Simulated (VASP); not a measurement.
# BaCd2Sb2 (P-3m1) in VASP: single point with PBEsol+D3(BJ)

Aim: the single point of BaCd2Sb2 with PBEsol+D3(BJ).

All numbers are computed with VASP 6.6.1; they aren't measurements. Logs are shortened: lines on timing, memory, paths and dates and some standing lists are left out, and cuts for length are marked.

## (1) The cell of the first run

Symmetry: P-3m1, No. 164, trigonal system. The conventional cell has a = 4.831 Å, b = 4.831 Å, c = 8.159 Å, α = 90.00°, β = 90.00°, γ = 120.00°. Within 4.6 Å of Ba (site symmetry -3m) lie 6 Sb at 3.53 Å and 6 Cd at 4.09 Å. Within 3.8 Å of Cd (site symmetry 3m) lie 4 Sb at 2.91 to 3.00 Å and 3 Cd at 3.53 Å. Within 3.8 Å of Sb (site symmetry 3m) lie 4 Cd at 2.91 to 3.00 Å and 3 Ba at 3.53 Å.

## (2) Single point, PBEsol+D3(BJ)

INCAR

```
SYSTEM = BaCd2Sb2
PREC     = Accurate       ! precision mode
ENCUT    = 500            ! plane-wave cutoff, eV
EDIFF    = 1E-6           ! SCF threshold, eV
ISMEAR   = -1             ! smearing method
SIGMA    = 0.1            ! smearing width, eV
LREAL    = .FALSE.        ! projectors in reciprocal space
LASPH    = .TRUE.         ! aspherical terms in the spheres
NELM     = 120            ! most SCF steps
ALGO     = Normal         ! electronic algorithm
ISIF     = 2              ! what is computed and relaxed
LWAVE    = .FALSE.        ! write WAVECAR
LCHARG   = .TRUE.         ! write CHGCAR
GGA      = PS             ! functional
IVDW     = 12             ! dispersion correction
LELF     = .TRUE.         ! ELF
LVHAR    = .TRUE.       
NBANDS   = 30             ! bands
GGA_COMPAT= .FALSE.
```

KPOINTS

```
Automatic mesh
0
G
  6 6 4
  0 0 0
```

POSCAR

```
BaCd2Sb2
1.0
    4.8313990200      0.0000000000      0.0000000000
   -2.4156995100      4.1841142900      0.0000000000
    0.0000000000      0.0000000000      8.1588663800
Ba Cd Sb
1 2 2
Direct
    0.0000000000      0.0000000000      0.0000000000
    0.6666666667      0.3333333333      0.6328406300
    0.3333333333      0.6666666667      0.3671593700
    0.6666666667      0.3333333333      0.2653887900
    0.3333333333      0.6666666667      0.7346112100
```

Potentials or basis: VASP PAW PBE potentials, release 64 (Ba_sv, Cd, Sb).

Run with:

```
cat potpaw_PBE.64/Ba_sv/POTCAR potpaw_PBE.64/Cd/POTCAR potpaw_PBE.64/Sb/POTCAR > POTCAR
mpirun -np 1 vasp_std > vasp.out
```

OUTCAR:

```text
SYSTEM = BaCd2Sb2
   PREC = Accurate
   ENCUT = 500
   EDIFF = 1E-6
   ISMEAR = -1
   LREAL = .FALSE.
   LASPH = .TRUE.
   NELM = 120
   ISIF = 2
   GGA = PS
   IVDW = 12
 IVDW          = 12

 ion  position               nearest neighbor table
   1  0.000  0.000  0.000-   4 3.53   5 3.53   4 3.53   5 3.53   4 3.53   5 3.53   2 4.09   3 4.09
                             3 4.09   2 4.09   2 4.09   3 4.09
   2  0.667  0.333  0.633-   5 2.91   5 2.91   5 2.91   4 3.00   3 3.53   3 3.53   3 3.53   1 4.09
                             1 4.09   1 4.09
   3  0.333  0.667  0.367-   4 2.91   4 2.91   4 2.91   5 3.00   2 3.53   2 3.53   2 3.53   1 4.09
                             1 4.09   1 4.09
   4  0.667  0.333  0.265-   3 2.91   3 2.91   3 2.91   2 3.00   1 3.53   1 3.53   1 3.53
   5  0.333  0.667  0.735-   2 2.91   2 2.91   2 2.91   3 3.00   1 3.53   1 3.53   1 3.53

  LATTYP: Found a hexagonal cell.
 ALAT       =     4.8313990200
 C/A-ratio  =     1.6887171493

  Lattice vectors:

 A1 = (   4.8313990200,   0.0000000000,   0.0000000000)
 A2 = (  -2.4156995100,   4.1841142900,   0.0000000000)
 A3 = (   0.0000000000,   0.0000000000,   8.1588663800)

Analysis of symmetry for initial positions (statically):
=====================================================================
 Subroutine PRICEL returns:
 Original cell was already a primitive cell.

 Routine SETGRP: Setting up the symmetry group for a
 hexagonal supercell.

 Subroutine GETGRP returns: Found 12 space group operations
 (whereof 12 operations were pure point group operations)
 out of a pool of 24 trial point group operations.

The static configuration has the point symmetry D_3d.

Analysis of symmetry for dynamics (positions and initial velocities):
=====================================================================
 Subroutine PRICEL returns:
 Original cell was already a primitive cell.

 Routine SETGRP: Setting up the symmetry group for a
 hexagonal supercell.

 Subroutine GETGRP returns: Found 12 space group operations
 (whereof 12 operations were pure point group operations)
 out of a pool of 24 trial point group operations.

The dynamic configuration has the point symmetry D_3d.

 Subroutine INISYM returns: Found 12 space group operations
 (whereof 12 operations are pure point group operations),
 and found     1 'primitive' translations

----------------------------------------------------------------------------------------

                                     Primitive cell

  volume of cell :     164.9325

  direct lattice vectors                    reciprocal lattice vectors
     4.831399020  0.000000000  0.000000000     0.206979385  0.119499604  0.000000000
    -2.415699510  4.184114290  0.000000000     0.000000000  0.238999208  0.000000000
     0.000000000  0.000000000  8.158866380     0.000000000  0.000000000  0.122566047

  length of vectors
     4.831399020  4.831399022  8.158866380     0.238999208  0.238999208  0.122566047

  position of ions in fractional coordinates (direct lattice)
     0.000000000  0.000000000  0.000000000
     0.666666667  0.333333333  0.632840630
     0.333333333  0.666666667  0.367159370
     0.666666667  0.333333333  0.265388790
     0.333333333  0.666666667  0.734611210

  ion indices of the primitive-cell ions
   primitive index   ion index
                 1           1
                 2           2
                 3           3
                 4           4
                 5           5

----------------------------------------------------------------------------------------

 KPOINTS: Automatic mesh

Automatic generation of k-mesh.
 Grid dimensions read from file:
 generate k-points for:    6    6    4

 Generating k-lattice:

  Cartesian coordinates                     Fractional coordinates (reciprocal lattice)
     0.034496564  0.019916601  0.000000000     0.166666667  0.000000000  0.000000000
     0.000000000  0.039833201  0.000000000     0.000000000  0.166666667  0.000000000
     0.000000000  0.000000000  0.030641512     0.000000000  0.000000000  0.250000000

  Length of vectors
     0.039833201  0.039833201  0.030641512

  Shift w.r.t. Gamma in fractional coordinates (k-lattice)
     0.000000000  0.000000000  0.000000000

 Subroutine IBZKPT returns following result:
 ===========================================

 Found     24 irreducible k-points:

 Following reciprocal coordinates:
            Coordinates               Weight
  0.000000  0.000000  0.000000      1.000000
  0.166667  0.000000  0.000000      6.000000
  0.333333  0.000000  0.000000      6.000000
  0.500000  0.000000  0.000000      3.000000
  0.166667  0.166667  0.000000      6.000000
  0.333333  0.166667  0.000000     12.000000
[... 16 lines left out ...]
  0.333333  0.166667  0.500000     12.000000
  0.333333  0.333333  0.500000      2.000000
   k-points           NKPTS =     24   k-points in BZ     NKDIM =     24   number of bands    NBANDS=     30
   number of dos      NEDOS =    301   number of ions     NIONS =      5
   total plane-waves  NPLWV =  77760
   dimension x,y,z NGX =    36 NGY =   36 NGZ =   60
   dimension x,y,z NGXF=    72 NGYF=   72 NGZF=  120
   ions per type =               1   2   2
   NGX,Y,Z   is equivalent  to a cutoff of  12.39, 12.39, 12.23 a.u.
   NGXF,Y,Z  is equivalent  to a cutoff of  24.77, 24.77, 24.45 a.u.
 SYSTEM =  BaCd2Sb2
   PREC   = accura    normal or accurate (medium, high low for compatibility)
   ISTART =      0    job   : 0-new  1-cont  2-samecut
   ICHARG =      2    charge: 1-file 2-atom 10-const
   ISPIN  =      1    spin polarized calculation?
   LNONCOLLINEAR =      F non collinear calculations
   LSORBIT =      F    spin-orbit coupling
   LASPH  =      T    aspherical Exc in radial PAW
   ENCUT  =  500.0 eV  36.75 Ry    6.06 a.u.   8.81  8.81 14.88*2*pi/ulx,y,z
   NELM   =    120;   NELMIN=  2; NELMDL= -5     # of ELM steps
   EDIFF  = 0.1E-05   stopping-criterion for ELM
   LREAL  =      F    real-space projection
   EDIFFG = 0.1E-04   stopping-criterion for IOM
   NSW    =      0    number of steps for IOM
   IBRION =     -1    ionic relax: 0-MD 1-quasi-New 2-CG
   NFREE  =      0    steps in history (QN), initial steepest desc. (CG)
   ISIF   =      2    stress and relaxation
   ISYM   =      2    0-nonsym 1-usesym 2-fastsym
   POTIM  = 0.5000    time-step for ionic-motion
   TEBEG  =    0.0;   TEEND  =   0.0 temperature during run
   PSTRESS=    0.0 pullay stress
   NELECT =      44.0000    total number of electrons
   NUPDOWN=      -1.0000    fix difference up-down
   EMIN   =  10.00;   EMAX   =-10.00  energy-range for DOS
   EFERMI =   0.00;   METHOD = LEGACY
   ISMEAR =    -1;   SIGMA  =   0.10  broadening in eV -4-tet -1-fermi 0-gaus
   EFERMI_NEDOS =   21; number of points for ismear=-14 and -15
   IALGO  =     38    algorithm
   IMIX   =      4    mixing-type and parameters
     AMIX     =   0.40;   BMIX     =  1.00
     AMIX_MAG =   1.60;   BMIX_MAG =  1.00
  volume/ion in A,a.u.               =      32.99       222.60
  Fermi-wavevector in a.u.,A,eV,Ry     =   1.053878  1.991540 15.111428  1.110659
  Thomas-Fermi vector in A             =   2.189017
   LORBIT       =      0    0 simple, 1 ext, 2 COOP (PROOUT), +10 PAW based schemes
   GGA     = PS    functional components
   LHFCALC =     F    Hartree Fock is set to
   AEXX    =    0.0000 exact exchange contribution
   IVDW    =    12    specifies the selected vdW correction
   LEPSILON=     F    determine dielectric tensor
   LRPA    =     F    only Hartree local field effects (RPA)
 non-spin polarized calculation
  energy-cutoff  :      500.00
  volume of cell :      164.93
 maximum number of plane-waves:      4208
 NGX is ok and might be reduce to    36
   NGX = 17   NGY = 17   NGZ = 29

 number of electron      44.0000003 magnetization

 Free energy of the ion-electron system (eV)
  ---------------------------------------------------
  ext. energy  EPLUGINS =         0.00000000
  ---------------------------------------------------
  free energy    TOTEN  =       -16.28227091 eV

  energy without entropy =      -16.27022795  energy(sigma->0) =      -16.27624943

 E-fermi :   3.3326     XC(G=0):  -9.2156

 val. band max:        3.1920802500   @ k =   0.0000   0.0000   0.5000
 cond. band min:       3.4183130308   @ k =   0.0000   0.0000   0.0000
 fundamental gap:      0.2262327808
 Fermi energy:         3.3325711091

 k-point     1 :       0.0000    0.0000    0.0000
  band No.  band energies     occupation
      1     -24.7627      2.00000
      2     -10.1311      2.00000
      3      -9.8935      2.00000
      4      -9.8935      2.00000
      5      -6.5492      2.00000
      6      -6.2299      2.00000
[... 22 lines left out ...]
     29       6.1740      0.00000
     30       7.0813      0.00000

 k-point     2 :       0.1667    0.0000    0.0000
  band No.  band energies     occupation
      1     -24.7598      2.00000
      2     -10.1045      2.00000
      3      -9.9659      2.00000
      4      -9.9066      2.00000
      5      -6.4316      2.00000
      6      -6.2357      2.00000
[... 22 lines left out ...]
     29       6.5785      0.00000
     30       7.2526      0.00000

 k-point     3 :       0.3333    0.0000    0.0000
  band No.  band energies     occupation
      1     -24.7539      2.00000
      2     -10.1060      2.00000
      3     -10.0446      2.00000
      4      -9.9324      2.00000
      5      -6.2944      2.00000
      6      -6.2099      2.00000
[... 22 lines left out ...]
     29       7.3752      0.00000
     30       8.0844      0.00000

 k-point     4 :       0.5000    0.0000    0.0000
  band No.  band energies     occupation
      1     -24.7510      2.00000
      2     -10.1677      2.00000
      3     -10.0182      2.00000
      4      -9.9452      2.00000
      5      -6.3011      2.00000
      6      -6.1538      2.00000
[... 616 lines left out ...]
     29       7.3075      0.00000
     30       7.3982      0.00000

 k-point    23 :       0.3333    0.1667    0.5000
  band No.  band energies     occupation
      1     -24.7510      2.00000
      2     -10.1288      2.00000
      3     -10.0223      2.00000
      4      -9.9821      2.00000
      5      -6.2567      2.00000
      6      -6.2077      2.00000
[... 22 lines left out ...]
     29       7.6157      0.00000
     30       8.0039      0.00000

 k-point    24 :       0.3333    0.3333    0.5000
  band No.  band energies     occupation
      1     -24.7495      2.00000
      2     -10.0759      2.00000
      3     -10.0759      2.00000
      4     -10.0082      2.00000
      5      -6.2200      2.00000
      6      -6.2200      2.00000
[... 22 lines left out ...]
     29       7.9413      0.00000
     30       7.9413      0.00000

------------------------ aborting loop because EDIFF is reached ----------------------------------------

 Edisp (eV)   -1.85515

 E8    (eV) :    -1.3140

  FORCE on cell =-STRESS in cart. coord.  units (eV):
  Direction    XX          YY          ZZ          XY          YZ          ZX
  --------------------------------------------------------------------------------------
  -------------------------------------------------------------------------------------
  Total      -3.33384    -3.33384    -3.75599    -0.00000    -0.00000     0.00000
  in kB     -32.38536   -32.38536   -36.48625    -0.00000    -0.00000     0.00000
  external pressure =      -33.75 kB  Pullay stress =        0.00 kB

 VOLUME and BASIS-vectors are now :
 -----------------------------------------------------------------------------
  energy-cutoff  :      500.00
  volume of cell :      164.93
      direct lattice vectors                 reciprocal lattice vectors
     4.831399020  0.000000000  0.000000000     0.206979385  0.119499604  0.000000000
    -2.415699510  4.184114290  0.000000000     0.000000000  0.238999208  0.000000000
     0.000000000  0.000000000  8.158866380     0.000000000  0.000000000  0.122566047

 POSITION                                       TOTAL-FORCE (eV/Angst)
 -----------------------------------------------------------------------------------
      0.00000      0.00000      0.00000         0.000000      0.000000      0.000000
      2.41570      1.39470      5.16326        -0.000000      0.000000     -0.020897
     -0.00000      2.78941      2.99560         0.000000     -0.000000      0.020897
      2.41570      1.39470      2.16527        -0.000000      0.000000      0.042978
     -0.00000      2.78941      5.99359         0.000000     -0.000000     -0.042978
 -----------------------------------------------------------------------------------
    total drift:                                0.000000     -0.000000      0.000000

  FREE ENERGIE OF THE ION-ELECTRON SYSTEM (eV)
  ---------------------------------------------------
  free  energy   TOTEN  =       -18.1374250081 eV

  energy  without entropy=      -18.1253820423  energy(sigma->0) =      -18.13140353
```

Wall time 1.8 min (1 thread of AMD EPYC 7R43 (Zen 3), shared host); peak memory 0.3 GiB.

Results:

| Quantity | Value |
| --- | --- |
| Free energy | -18.1374 eV |
| Pressure | -3.4 GPa |
| Largest force | 0.043 eV/Å |
| Band gap on the k mesh | zero (bands 22 and 23 overlap by 0.23 eV) |
| Dispersion energy per atom | -0.371 eV |

Forces on the atoms (eV/Å):
```
Ba   0.000  0.000  0.000
Cd   0.000  0.000 -0.021
Cd   0.000  0.000  0.021
Sb   0.000  0.000  0.043
Sb   0.000  0.000 -0.043
```

Stress tensor (GPa, compression positive):
```
-3.24  0.00  0.00
 0.00 -3.24  0.00
 0.00  0.00 -3.65
```

Caveat: the cell stands under tension; semilocal functionals underestimate gaps, so a narrow gap can read as zero; the PAW data sets were made with another functional, which shifts forces and pressure a little; spin-orbit coupling is left out, which moves the levels of the heavy elements.

The gap in the log of VASP goes by the Fermi energy; the results here count the filled bands.